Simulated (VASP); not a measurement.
# Li3Ag (Fm-3m) in VASP: single point with PBEsol

Aim: the single point of Li3Ag with PBEsol.

Program: VASP 6.6.1. These are calculated values, not measurements. Logs are shortened: lines on timing, memory, paths and dates and some standing lists are left out, and cuts for length are marked.

**1. The crystal as given**

The structure is cubic, space group Fm-3m (No. 225). Conventional cell: a = 6.404 Å, b = 6.404 Å, c = 6.404 Å, α = 90.00°, β = 90.00°, γ = 90.00°. Around Li (site symmetry -43m) lie 4 Li at 2.77 Å and 4 Ag at 2.77 Å. Around Li (site symmetry m-3m) lie 8 Li at 2.77 Å. Ag (site symmetry m-3m) is surrounded by 8 Li at 2.77 Å.

The cell comes from a database or a generator and needn't be the stable form of this composition.

**2. Single point, PBEsol**

Contents of INCAR:

```
SYSTEM = Li3Ag
  PREC = Accurate
  ENCUT = 520
  EDIFF = 1E-6
  ISMEAR = -1
  SIGMA = 0.1
  LREAL = .FALSE.
  LASPH = .TRUE.
  NELM = 100
  ALGO = Normal
  ISIF = 2
  LWAVE = .FALSE.
  LCHARG = .FALSE.
  GGA = PS
  NBANDS = 18
```

Contents of KPOINTS:

```
regular mesh
0
G
  6 6 6
  0 0 0
```

Contents of POSCAR:

```
Li3Ag
1.0
    0.0000000000      3.2019500000      3.2019500000
    3.2019500000      0.0000000000      3.2019500000
    3.2019500000      3.2019500000      0.0000000000
Li Ag
3 1
Direct
    0.2500000000      0.2500000000      0.2500000000
    0.7500000000      0.7500000000      0.7500000000
    0.5000000000      0.5000000000      0.5000000000
    0.0000000000      0.0000000000      0.0000000000
```

Potentials or basis: VASP PAW PBE potentials, release 64 (Li_sv, Ag).

Command:

```
cat potpaw_PBE.64/Li_sv/POTCAR potpaw_PBE.64/Ag/POTCAR > POTCAR
mpirun -np 1 vasp_std > vasp.out
```

OUTCAR:

```text
SYSTEM = Li3Ag
   PREC = Accurate
   ENCUT = 520
   EDIFF = 1E-6
   ISMEAR = -1
   LREAL = .FALSE.
   LASPH = .TRUE.
   NELM = 100
   ISIF = 2
   GGA = PS

 ion  position               nearest neighbor table
   1  0.250  0.250  0.250-   4 2.77   4 2.77   4 2.77   4 2.77
   2  0.750  0.750  0.750-   4 2.77   4 2.77   4 2.77   4 2.77
   3  0.500  0.500  0.500-
   4  0.000  0.000  0.000-   2 2.77   2 2.77   2 2.77   1 2.77   2 2.77   1 2.77   1 2.77   1 2.77

  LATTYP: Found a face centered cubic cell.
 ALAT       =     6.4039000000

  Lattice vectors:

 A1 = (   0.0000000000,   3.2019500000,   3.2019500000)
 A2 = (   3.2019500000,   0.0000000000,   3.2019500000)
 A3 = (   3.2019500000,   3.2019500000,   0.0000000000)

Analysis of symmetry for initial positions (statically):
=====================================================================
 Subroutine PRICEL returns:
 Original cell was already a primitive cell.

 Routine SETGRP: Setting up the symmetry group for a
 face centered cubic supercell.

 Subroutine GETGRP returns: Found 48 space group operations
 (whereof 48 operations were pure point group operations)
 out of a pool of 48 trial point group operations.

The static configuration has the point symmetry O_h .

Analysis of symmetry for dynamics (positions and initial velocities):
=====================================================================
 Subroutine PRICEL returns:
 Original cell was already a primitive cell.

 Routine SETGRP: Setting up the symmetry group for a
 face centered cubic supercell.

 Subroutine GETGRP returns: Found 48 space group operations
 (whereof 48 operations were pure point group operations)
 out of a pool of 48 trial point group operations.

The dynamic configuration has the point symmetry O_h .

 Subroutine INISYM returns: Found 48 space group operations
 (whereof 48 operations are pure point group operations),
 and found     1 'primitive' translations

----------------------------------------------------------------------------------------

                                     Primitive cell

  volume of cell :      65.6559

  direct lattice vectors                    reciprocal lattice vectors
     0.000000000  3.201950000  3.201950000    -0.156154843  0.156154843  0.156154843
     3.201950000  0.000000000  3.201950000     0.156154843 -0.156154843  0.156154843
     3.201950000  3.201950000  0.000000000     0.156154843  0.156154843 -0.156154843

  length of vectors
     4.528241116  4.528241116  4.528241116     0.270468122  0.270468122  0.270468122

  position of ions in fractional coordinates (direct lattice)
     0.250000000  0.250000000  0.250000000
     0.750000000  0.750000000  0.750000000
     0.500000000  0.500000000  0.500000000
     0.000000000  0.000000000  0.000000000

  ion indices of the primitive-cell ions
   primitive index   ion index
                 1           1
                 2           2
                 3           3
                 4           4

----------------------------------------------------------------------------------------

 KPOINTS: regular mesh

Automatic generation of k-mesh.
 Grid dimensions read from file:
 generate k-points for:    6    6    6

 Generating k-lattice:

  Cartesian coordinates                     Fractional coordinates (reciprocal lattice)
    -0.026025807  0.026025807  0.026025807     0.166666667  0.000000000  0.000000000
     0.026025807 -0.026025807  0.026025807     0.000000000  0.166666667  0.000000000
     0.026025807  0.026025807 -0.026025807     0.000000000  0.000000000  0.166666667

  Length of vectors
     0.045078020  0.045078020  0.045078020

  Shift w.r.t. Gamma in fractional coordinates (k-lattice)
     0.000000000  0.000000000  0.000000000

 Subroutine IBZKPT returns following result:
 ===========================================

 Found     16 irreducible k-points:

 Following reciprocal coordinates:
            Coordinates               Weight
  0.000000  0.000000  0.000000      1.000000
  0.166667  0.000000  0.000000      8.000000
  0.333333  0.000000  0.000000      8.000000
  0.500000  0.000000  0.000000      4.000000
  0.166667  0.166667  0.000000      6.000000
  0.333333  0.166667  0.000000     24.000000
[... 8 lines left out ...]
 -0.333333  0.333333  0.166667     24.000000
 -0.333333  0.500000  0.166667     12.000000
   k-points           NKPTS =     16   k-points in BZ     NKDIM =     16   number of bands    NBANDS=     18
   number of dos      NEDOS =    301   number of ions     NIONS =      4
   total plane-waves  NPLWV =  46656
   dimension x,y,z NGX =    36 NGY =   36 NGZ =   36
   dimension x,y,z NGXF=    72 NGYF=   72 NGZF=   72
   ions per type =               3   1
   NGX,Y,Z   is equivalent  to a cutoff of  13.22, 13.22, 13.22 a.u.
   NGXF,Y,Z  is equivalent  to a cutoff of  26.43, 26.43, 26.43 a.u.
 SYSTEM =  Li3Ag
   PREC   = accura    normal or accurate (medium, high low for compatibility)
   ISTART =      0    job   : 0-new  1-cont  2-samecut
   ICHARG =      2    charge: 1-file 2-atom 10-const
   ISPIN  =      1    spin polarized calculation?
   LNONCOLLINEAR =      F non collinear calculations
   LSORBIT =      F    spin-orbit coupling
   LASPH  =      T    aspherical Exc in radial PAW
   ENCUT  =  520.0 eV  38.22 Ry    6.18 a.u.   8.42  8.42  8.42*2*pi/ulx,y,z
   NELM   =    100;   NELMIN=  2; NELMDL= -5     # of ELM steps
   EDIFF  = 0.1E-05   stopping-criterion for ELM
   LREAL  =      F    real-space projection
   EDIFFG = 0.1E-04   stopping-criterion for IOM
   NSW    =      0    number of steps for IOM
   IBRION =     -1    ionic relax: 0-MD 1-quasi-New 2-CG
   NFREE  =      0    steps in history (QN), initial steepest desc. (CG)
   ISIF   =      2    stress and relaxation
   ISYM   =      2    0-nonsym 1-usesym 2-fastsym
   POTIM  = 0.5000    time-step for ionic-motion
   TEBEG  =    0.0;   TEEND  =   0.0 temperature during run
   PSTRESS=    0.0 pullay stress
   NELECT =      20.0000    total number of electrons
   NUPDOWN=      -1.0000    fix difference up-down
   EMIN   =  10.00;   EMAX   =-10.00  energy-range for DOS
   EFERMI =   0.00;   METHOD = LEGACY
   ISMEAR =    -1;   SIGMA  =   0.10  broadening in eV -4-tet -1-fermi 0-gaus
   EFERMI_NEDOS =   21; number of points for ismear=-14 and -15
   IALGO  =     38    algorithm
   IMIX   =      4    mixing-type and parameters
     AMIX     =   0.40;   BMIX     =  1.00
     AMIX_MAG =   1.60;   BMIX_MAG =  1.00
  volume/ion in A,a.u.               =      16.41       110.77
  Fermi-wavevector in a.u.,A,eV,Ry     =   1.101523  2.081577 16.508672  1.213353
  Thomas-Fermi vector in A             =   2.237952
   LORBIT       =      0    0 simple, 1 ext, 2 COOP (PROOUT), +10 PAW based schemes
   GGA     = PS    functional components
   LHFCALC =     F    Hartree Fock is set to
   AEXX    =    0.0000 exact exchange contribution
   IVDW    =     0    specifies the selected vdW correction
   LEPSILON=     F    determine dielectric tensor
   LRPA    =     F    only Hartree local field effects (RPA)
 non-spin polarized calculation
  energy-cutoff  :      520.00
  volume of cell :       65.66
 maximum number of plane-waves:      1807
 NGX is ok and might be reduce to    36
   NGX = 17   NGY = 17   NGZ = 17

 number of electron      19.9999979 magnetization

 Free energy of the ion-electron system (eV)
  ---------------------------------------------------
  ext. energy  EPLUGINS =         0.00000000
  ---------------------------------------------------
  free energy    TOTEN  =        -9.72911962 eV

  energy without entropy =       -9.67098065  energy(sigma->0) =       -9.70005013

 E-fermi :   3.0914     XC(G=0):  -8.8676

 val. band max:        3.0859769566   @ k =   0.5000   0.3333   0.0000
 cond. band min:       3.2040664738   @ k =   0.5000   0.5000   0.0000
 fundamental gap:      0.1180895172
 Fermi energy:         3.0914004223

 k-point     1 :       0.0000    0.0000    0.0000
  band No.  band energies     occupation
      1     -42.6948      2.00000
      2     -42.2879      2.00000
      3     -42.2774      2.00000
      4      -1.9810      2.00000
      5      -1.6649      2.00000
      6      -1.6649      2.00000
[... 10 lines left out ...]
     17       9.6323      0.00000
     18       9.6323      0.00000

 k-point     2 :       0.1667    0.0000    0.0000
  band No.  band energies     occupation
      1     -42.6944      2.00000
      2     -42.2873      2.00000
      3     -42.2781      2.00000
      4      -1.7797      2.00000
      5      -1.6356      2.00000
      6      -1.6356      2.00000
[... 10 lines left out ...]
     17       9.4055      0.00000
     18       9.8009      0.00000

 k-point     3 :       0.3333    0.0000    0.0000
  band No.  band energies     occupation
      1     -42.6938      2.00000
      2     -42.2857      2.00000
      3     -42.2802      2.00000
      4      -1.7214      2.00000
      5      -1.6216      2.00000
      6      -1.6216      2.00000
[... 10 lines left out ...]
     17      11.2010      0.00000
     18      11.2010      0.00000

 k-point     4 :       0.5000    0.0000    0.0000
  band No.  band energies     occupation
      1     -42.6934      2.00000
      2     -42.2833      2.00000
      3     -42.2828      2.00000
      4      -1.7242      2.00000
      5      -1.6353      2.00000
      6      -1.6353      2.00000
[... 207 lines left out ...]
      4      -1.6320      2.00000
      5      -1.6129      2.00000
      6      -1.5713      2.00000
[... 10 lines left out ...]
     17      12.3740      0.00000
     18      13.3712      0.00000

 k-point    15 :      -0.3333    0.3333    0.1667
  band No.  band energies     occupation
      1     -42.6930      2.00000
      2     -42.2833      2.00000
      3     -42.2831      2.00000
      4      -1.6444      2.00000
      5      -1.5953      2.00000
      6      -1.5060      2.00000
[... 10 lines left out ...]
     17      12.2795      0.00000
     18      13.1037      0.00000

 k-point    16 :      -0.3333    0.5000    0.1667
  band No.  band energies     occupation
      1     -42.6929      2.00000
      2     -42.2842      2.00000
      3     -42.2823      2.00000
      4      -1.6928      2.00000
      5      -1.6095      2.00000
      6      -1.4713      2.00000
[... 10 lines left out ...]
     17      13.4877      0.00000
     18      14.0310      0.00000

------------------------ aborting loop because EDIFF is reached ----------------------------------------

  FORCE on cell =-STRESS in cart. coord.  units (eV):
  Direction    XX          YY          ZZ          XY          YZ          ZX
  --------------------------------------------------------------------------------------
  -------------------------------------------------------------------------------------
  Total       -0.1640487     -0.1640487     -0.1640487     -0.0000000      0.0000000     -0.0000000
  in kB       -4.0032225     -4.0032225     -4.0032225     -0.0000000      0.0000000     -0.0000000
  external PRESSURE =      -4.0032225 kB  Pullay stress =       0.0000000 kB

 VOLUME and BASIS-vectors are now :
 -----------------------------------------------------------------------------
  energy-cutoff  :      520.00
  volume of cell :       65.66
      direct lattice vectors                 reciprocal lattice vectors
     0.000000000  3.201950000  3.201950000    -0.156154843  0.156154843  0.156154843
     3.201950000  0.000000000  3.201950000     0.156154843 -0.156154843  0.156154843
     3.201950000  3.201950000  0.000000000     0.156154843  0.156154843 -0.156154843

 POSITION                                       TOTAL-FORCE (eV/Angst)
 -----------------------------------------------------------------------------------
      1.60098      1.60098      1.60098        -0.000000     -0.000000      0.000000
      4.80293      4.80293      4.80293         0.000000      0.000000      0.000000
      3.20195      3.20195      3.20195        -0.000000      0.000000     -0.000000
      0.00000      0.00000      0.00000        -0.000000      0.000000     -0.000000
 -----------------------------------------------------------------------------------
    total drift:                               -0.000000      0.000000      0.000000

  FREE ENERGIE OF THE ION-ELECTRON SYSTEM (eV)
  ---------------------------------------------------
  free  energy   TOTEN  =        -9.7291196174 eV

  energy  without entropy=       -9.6709806508  energy(sigma->0) =       -9.70005013
```

Wall time 8.8 s (1 thread of Intel Xeon 6975P-C (Granite Rapids), shared host); peak memory 0.2 GiB.

Results:

| Property | Result |
| --- | --- |
| Free energy | -9.7291 eV |
| Band gap on the k mesh | none (metal or under the smearing width) |

Caveat: the cutoff is under 1.25 times the usual one of these potentials, so pressure, stress and relaxed cells hold a basis-set (Pulay) error; the PAW data sets were made with another functional, which shifts forces and pressure a little.
